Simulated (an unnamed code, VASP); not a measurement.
# TiAl in two plane-wave programs, part 2 of 2

Aim: how closely do two programs agree when they are given the same cell, functional and k mesh? The cell is taken from a series of runs on this material, whose earlier steps may have relaxed, scaled, displaced or heated it; both programs get it as it stands.

VASP 6.6.1 and the unnamed code.

So far. Step 2 (unnamed code: single point, PBEsol, pair 1): The run ends at a pressure of 0.36 GPa, with forces up to 0.29 eV/Å. Step 3 (VASP: single point, PBEsol, pair 1): The run ends at a pressure of 0.41 GPa, with forces up to 0.29 eV/Å.

## 5. VASP: single point, PBEsol, pair 2

Level of this step: PBEsol; plane waves and PAW (Ti_sv, Al) (VASP).

A single point takes one fixed geometry, so differences don't come from the geometry; what else differs is listed under the comparison.

Input file INCAR:

```
SYSTEM = TiAl
PREC = Accurate
ENCUT = 500
EDIFF = 1E-06
NELM = 120
ISMEAR = 1
SIGMA = 0.2
LREAL = .FALSE.
ALGO = Normal
GGA = PS
NBANDS = 38
LASPH = .TRUE.
LORBIT = 11
LWAVE = .FALSE.
LCHARG = .FALSE.
ISIF = 2
GGA_COMPAT = .FALSE.
KPAR = 2
```

Input file POSCAR:

```
TiAl
1.0
    3.1556724881      0.0000000000      0.0000000000
    0.0000000000      3.1556724881     -3.1556724881
    0.0000000000      6.3113449763      6.3113449763
Ti Al
4 4
Direct
    0.5000000000      0.0000000000      0.2500000000
    0.5000000000      0.4057555135      0.5000000000
    0.5000000000      0.0000000000      0.7500000000
    0.5000000000      0.5942444865      0.0000000000
    0.0000000000      0.5000000000      0.2500000000
    0.0000000000      0.8991663258      0.5000000000
    0.0000000000      0.5000000000      0.7500000000
    0.0000000000      0.1008336742      0.0000000000
```

Input file KPOINTS:

```
Automatic mesh
0
Gamma
12 8 4
0 0 0
```

Potentials, in the order of the species: Ti_sv and Al (PBE family, release 64).

On the command line:

```sh
mpirun -np 2 vasp_std
```

Numbers of over 12 decimals in the logs are rounded to 6 here.

What it wrote:

```text
[banner, memory and clock lines left out]
running    2 mpi-ranks, on    1 nodes
[...]
[... a notice as in an earlier step ...]

 LDA part: xc-table for (Slater+PW92), standard interpolation
 POSCAR, INCAR and KPOINTS ok, starting setup
[...]
entering main loop
       N       E                     dE             d eps       ncg     rms          rms(c)
DAV:   1     0.695409835484E+03    0.69541E+03   -0.28170E+04  7980   0.169E+03
DAV:   2     0.328579556316E+02   -0.66255E+03   -0.64954E+03  7986   0.526E+02
DAV:   3    -0.480889018001E+02   -0.80947E+02   -0.78682E+02 12890   0.159E+02
DAV:   4    -0.583654557897E+02   -0.10277E+02   -0.10060E+02 12010   0.491E+01
[...]
DAV:  13    -0.521211112388E+02   -0.22726E-04   -0.25420E-04 12026   0.140E-01    0.104E-02
DAV:  14    -0.521211160660E+02   -0.48271E-05   -0.43918E-05 11708   0.438E-02    0.467E-03
DAV:  15    -0.521211160635E+02    0.24756E-08   -0.13272E-06  6586   0.945E-03
   1 F= -.52121116E+02 E0= -.52117683E+02  d E =-.102990E-01
```

OUTCAR, selected parts (step 5):

```text
  Total       -3.1860420      2.3774615      2.3774615      0.0000000     -2.1707880      0.0000000
  in kB      -40.6093760     30.3031872     30.3031872      0.0000000    -27.6689214      0.0000000
  external PRESSURE =       6.6656661 kB  Pullay stress =       0.0000000 kB

 POSITION                                       TOTAL-FORCE (eV/Angst)
 -----------------------------------------------------------------------------------
      1.57784      1.57784      1.57784         0.000000      0.000000     -0.000000
      1.57784      4.43610      1.87524         0.000000     -0.200366      0.200366
      1.57784      4.73351      4.73351         0.000000      0.000000     -0.000000
      1.57784      1.87524     -1.87524         0.000000      0.200366     -0.200366
      0.00000      3.15567      0.00000         0.000000      0.000000     -0.000000
      0.00000      5.99315      0.31820         0.000000     -0.041710      0.041710
      0.00000      6.31134      3.15567         0.000000      0.000000     -0.000000
      0.00000      0.31820     -0.31820         0.000000      0.041710     -0.041710
 -----------------------------------------------------------------------------------
    total drift:                                0.000000     -0.000000     -0.000000

  FREE ENERGIE OF THE ION-ELECTRON SYSTEM (eV)
  ---------------------------------------------------
  free  energy   TOTEN  =       -52.1211160635 eV

  energy  without entropy=      -52.1108170744  energy(sigma->0) =      -52.11768307

[... 2 parts as in an earlier step ...]

[... 1 further part left out ...]
[key lines of the parts left out:]
E-fermi :   8.7568
```

The run ends at a pressure of 0.67 GPa, with forces up to 0.28 eV/Å.

## 6. The unnamed code: single point, PBEsol, pair 2

The same cell, functional, mesh and smearing now go to the unnamed code, which takes its cutoff from its data sets.

The cell is taken from a series of runs on this material, whose earlier steps may have relaxed, scaled, displaced or heated it; both programs get it as it stands.

Input file input.yaml:

```yaml
crystal:
  lattice:
    - [3.1556724881, 0.0, 0.0]
    - [0.0, 3.1556724881, -3.1556724881]
    - [0.0, 6.3113449763, 6.3113449763]
  atoms:
    - { symbol: Ti, position: [0.5, 0.0, 0.25] }
    - { symbol: Ti, position: [0.5, 0.4057555135, 0.5] }
    - { symbol: Ti, position: [0.5, 0.0, 0.75] }
    - { symbol: Ti, position: [0.5, 0.5942444865, 0.0] }
    - { symbol: Al, position: [0.0, 0.5, 0.25] }
    - { symbol: Al, position: [0.0, -0.1008336742, 0.5] }
    - { symbol: Al, position: [0.0, 0.5, 0.75] }
    - { symbol: Al, position: [0.0, 0.1008336742, 0.0] }
kpoints:
  mp_grid: { grid: [12, 8, 4] }
hamiltonian:
  xc: pbesol
  pseudopotentials: { kind: paw, paw: { folder: soft_1 }, xc_functional: pbe }
scf:
  occupations: { method: methfessel_paxton, width: 0.2 }
output:
  forces: true
  stress: true
  eigenvalues: true
```

On the command line:

```sh
dft run input.yaml --threads 4 --pin off --max-ram 10240MiB --backend cpu --events-out ev --progress --plain --runs-dir out
```

What it wrote:

```text
[...]
Crystal: 8 atoms, lattice volume = 125.700 Å³
Basis set: ecut = 420 eV, 2469 PW (Γ), exchange–correlation on 48×60×120 points (8 copies of the dense FFT grid, shifted against one another)
Bands: 38, of which v1, the nominal top of the filled ones, is band 30 counted from 1 (29 counted from 0)
Symmetry: 8 space group operations
[...]
k-points: 105 of 384
[...]
k-point 0: bands = [... 26 lower, 10.2905, 10.3472, 10.3594, 11.6037, 11.6424, 12.2312, 12.2793, 12.4880, ... 4 higher]
  k-point 1: bands = [... 26 lower, 10.2597, 10.3892, 10.8338, 11.5246, 11.9062, 12.2169, 12.2325, 12.4788, ... 4 higher]
  k-point 2: bands = [... 26 lower, 10.3493, 10.3493, 11.3002, 11.3002, 12.2028, 12.2028, 12.5067, 12.5067, ... 4 higher]
  k-point 104: bands = [... 26 lower, 9.6971, 9.6971, 10.9987, 10.9987, 11.2695, 11.2695, 11.8613, 11.8613, ... 4 higher]
[key lines of the parts left out:]
SCF converged after 8 iterations
Free energy (F): -11996.206628 eV
Fermi energy:    11.442050 eV
P = ⅓ Tr σ = 0.6134 GPa (6.134 kbar)
```

Run time: 8.9 s. Hardware: 4 threads of Arm Neoverse V1, shared host; peak memory 0.67 GiB.

The run ends at a pressure of 0.61 GPa, with forces up to 0.28 eV/Å.

## 7. Differences

Both answers:

```
      quantity  unnamed  VASP  difference
pressure (GPa)    0.61  0.67       -0.05
```

Forces (eV/Å; atoms numbered as in POSCAR):

```
atom       unnamed x, y, z          VASP x, y, z
 Ti1   0.000, 0.000, 0.000   0.000, 0.000, 0.000
 Ti2  0.000, -0.198, 0.198  0.000, -0.200, 0.200
 Ti3   0.000, 0.000, 0.000   0.000, 0.000, 0.000
 Ti4  0.000, 0.198, -0.198  0.000, 0.200, -0.200
 Al5   0.000, 0.000, 0.000   0.000, 0.000, 0.000
 Al6  0.000, -0.044, 0.044  0.000, -0.042, 0.042
 Al7   0.000, 0.000, 0.000   0.000, 0.000, 0.000
 Al8  0.000, 0.044, -0.044  0.000, 0.042, -0.042
```

The forces differ by 1.2 meV/Å r.m.s., which is 1.4 % of the r.m.s. force of 0.084 eV/Å (both taken over all components).

## 8. VASP: single point, PBEsol, pair 3

With cell and atoms fixed, the geometry can't cause a difference; cores, projectors, grids and the points listed under the comparison can.

INCAR is that of step 5.

Input file POSCAR:

```
TiAl
1.0
    3.1556724881      0.0000000000      0.0000000000
    0.0000000000      3.1556724881     -3.1556724881
    0.0000000000      6.3113449763      6.3113449763
Ti Al
4 4
Direct
    0.5000000000      0.0000000000      0.2500000000
    0.5000000000      0.3743406846      0.5000000000
    0.5000000000      0.0000000000      0.7500000000
    0.5000000000      0.6256593154      0.0000000000
    0.0000000000      0.5000000000      0.2500000000
    0.0000000000      0.8655551011      0.5000000000
    0.0000000000      0.5000000000      0.7500000000
    0.0000000000      0.1344448989      0.0000000000
```

KPOINTS is that of step 5.

On the command line:

```sh
mpirun -np 2 vasp_std
```

What it wrote:

```text
[... set-up lines as in an earlier step ...]
 entering main loop
       N       E                     dE             d eps       ncg     rms          rms(c)
DAV:   1     0.694220848233E+03    0.69422E+03   -0.28209E+04  7980   0.169E+03
DAV:   2     0.328911432813E+02   -0.66133E+03   -0.64822E+03  7986   0.527E+02
DAV:   3    -0.481452423612E+02   -0.81036E+02   -0.78809E+02 12894   0.158E+02
DAV:   4    -0.583661221007E+02   -0.10221E+02   -0.10033E+02 12100   0.490E+01
[...]
DAV:  13    -0.521737765783E+02   -0.42215E-04   -0.29910E-04 11156   0.156E-01    0.127E-02
DAV:  14    -0.521737831779E+02   -0.65995E-05   -0.58591E-05 11906   0.483E-02    0.658E-03
DAV:  15    -0.521737832609E+02   -0.82998E-07   -0.23160E-06  7388   0.125E-02
   1 F= -.52173783E+02 E0= -.52171545E+02  d E =-.671500E-02
```

From OUTCAR (step 8):

```text
  Total       -4.1634990      3.3943444      3.3943444     -0.0000000     -3.1200034      0.0000000
  in kB      -53.0680693     43.2644036     43.2644036     -0.0000000    -39.7676459      0.0000000
  external PRESSURE =      11.1535793 kB  Pullay stress =       0.0000000 kB

 POSITION                                       TOTAL-FORCE (eV/Angst)
 -----------------------------------------------------------------------------------
      1.57784      1.57784      1.57784        -0.000000     -0.000000      0.000000
      1.57784      4.33697      1.97438        -0.000000     -0.145225      0.145225
      1.57784      4.73351      4.73351        -0.000000     -0.000000      0.000000
      1.57784      1.97438     -1.97438        -0.000000      0.145225     -0.145225
      0.00000      3.15567      0.00000         0.000000      0.000000      0.000000
      0.00000      5.88708      0.42426        -0.000000      0.139779     -0.139779
      0.00000      6.31134      3.15567         0.000000      0.000000      0.000000
      0.00000      0.42426     -0.42426        -0.000000     -0.139779      0.139779
 -----------------------------------------------------------------------------------
    total drift:                                0.000000     -0.000000      0.000000

  FREE ENERGIE OF THE ION-ELECTRON SYSTEM (eV)
  ---------------------------------------------------
  free  energy   TOTEN  =       -52.1737832609 eV

  energy  without entropy=      -52.1670682618  energy(sigma->0) =      -52.17154493

[... 2 parts as in an earlier step ...]

[... 1 further part left out ...]
[key lines of the parts left out:]
E-fermi :   8.6997
```

The run ends at a pressure of 1.12 GPa, with forces up to 0.21 eV/Å.

## 9. The unnamed code: single point, PBEsol, pair 3

The same cell, functional, mesh and smearing now go to the unnamed code, which takes its cutoff from its data sets.

The cell is taken from a series of runs on this material, whose earlier steps may have relaxed, scaled, displaced or heated it; both programs get it as it stands.

input.yaml, the sections that differ from step 6:

```yaml
crystal:
  lattice:
    - [3.1556724881, 0.0, 0.0]
    - [0.0, 3.1556724881, -3.1556724881]
    - [0.0, 6.3113449763, 6.3113449763]
  atoms:
    - { symbol: Ti, position: [0.5, 0.0, 0.25] }
    - { symbol: Ti, position: [0.5, 0.3743406846, 0.5] }
    - { symbol: Ti, position: [0.5, 0.0, 0.75] }
    - { symbol: Ti, position: [0.5, 0.6256593154, 0.0] }
    - { symbol: Al, position: [0.0, 0.5, 0.25] }
    - { symbol: Al, position: [0.0, -0.1344448989, 0.5] }
    - { symbol: Al, position: [0.0, 0.5, 0.75] }
    - { symbol: Al, position: [0.0, 0.1344448989, 0.0] }
# kpoints, hamiltonian, scf, output: as in step 6
```

On the command line:

```sh
dft run input.yaml --threads 4 --pin off --max-ram 10240MiB --backend cpu --events-out ev --progress --plain --runs-dir out
```

What it wrote:

```text
[...]
Crystal: 8 atoms, lattice volume = 125.700 Å³
Basis set: ecut = 420 eV, 2469 PW (Γ), exchange–correlation on 48×60×120 points (8 copies of the dense FFT grid, shifted against one another)
Bands: 38, of which v1, the nominal top of the filled ones, is band 30 counted from 1 (29 counted from 0)
Symmetry: 8 space group operations
[...]
k-points: 105 of 384
[...]
k-point 0: bands = [... 26 lower, 10.3803, 10.5016, 10.6404, 11.5569, 11.6075, 12.1713, 12.2584, 12.5270, ... 4 higher]
  k-point 1: bands = [... 26 lower, 10.3388, 10.5208, 10.9689, 11.5275, 11.8390, 12.1601, 12.2032, 12.5403, ... 4 higher]
  k-point 2: bands = [... 26 lower, 10.4334, 10.4334, 11.3549, 11.3549, 12.1574, 12.1574, 12.3783, 12.3783, ... 4 higher]
  k-point 104: bands = [... 26 lower, 9.6980, 9.6980, 11.0319, 11.0319, 11.4093, 11.4093, 11.6810, 11.6810, ... 4 higher]
[key lines of the parts left out:]
SCF converged after 8 iterations
Free energy (F): -11996.259326 eV
Fermi energy:    11.386194 eV
P = ⅓ Tr σ = 1.0593 GPa (10.593 kbar)
```

Wall time 9.1 s (4 threads of Arm Neoverse V1, shared host); peak memory 0.67 GiB.

The run ends at a pressure of 1.06 GPa, with forces up to 0.20 eV/Å.

## 10. Comparison

The two programs side by side:

```
      quantity  unnamed  VASP  difference
pressure (GPa)    1.06  1.12       -0.06
```

Forces (eV/Å; atoms numbered as in POSCAR):

```
atom       unnamed x, y, z          VASP x, y, z
 Ti1   0.000, 0.000, 0.000   0.000, 0.000, 0.000
 Ti2  0.000, -0.143, 0.143  0.000, -0.145, 0.145
 Ti3   0.000, 0.000, 0.000   0.000, 0.000, 0.000
 Ti4  0.000, 0.143, -0.143  0.000, 0.145, -0.145
 Al5   0.000, 0.000, 0.000   0.000, 0.000, 0.000
 Al6  0.000, 0.137, -0.137  0.000, 0.140, -0.140
 Al7   0.000, 0.000, 0.000   0.000, 0.000, 0.000
 Al8  0.000, -0.137, 0.137  0.000, -0.140, 0.140
```

The forces differ by 1.5 meV/Å r.m.s., which is 1.8 % of the r.m.s. force of 0.082 eV/Å (both taken over all components).

## 11. Results

| Item | Value |
| --- | --- |
| r.m.s. force difference (single point, PBEsol, pair 1) | 0.9 meV/Å |
| r.m.s. force difference (single point, PBEsol, pair 2) | 1.2 meV/Å |
| r.m.s. force difference (single point, PBEsol, pair 3) | 1.5 meV/Å |

What this shows: The r.m.s. force difference is 1.5 meV/Å (single point, PBEsol, pair 3), within the 12 meV/Å picked in this series as the mark of a large difference. How closely two codes agree says nothing of how well the functional describes the real material.

[Lines on the potential files, build, host, timing and source positions are cut from VASP's logs without a mark.]

[Logs are printed without paths, hosts, clocks, repeated set-up lines and the standing remarks that a program may print on its own settings, such as how far it seeks lower states.]

[Hosts, paths, dates, database ids (printed as entryN), source tags and the programs' standing remarks are cut or masked in the printed files.]

[VASP runs that did not converge can be left out without a line of their own.]
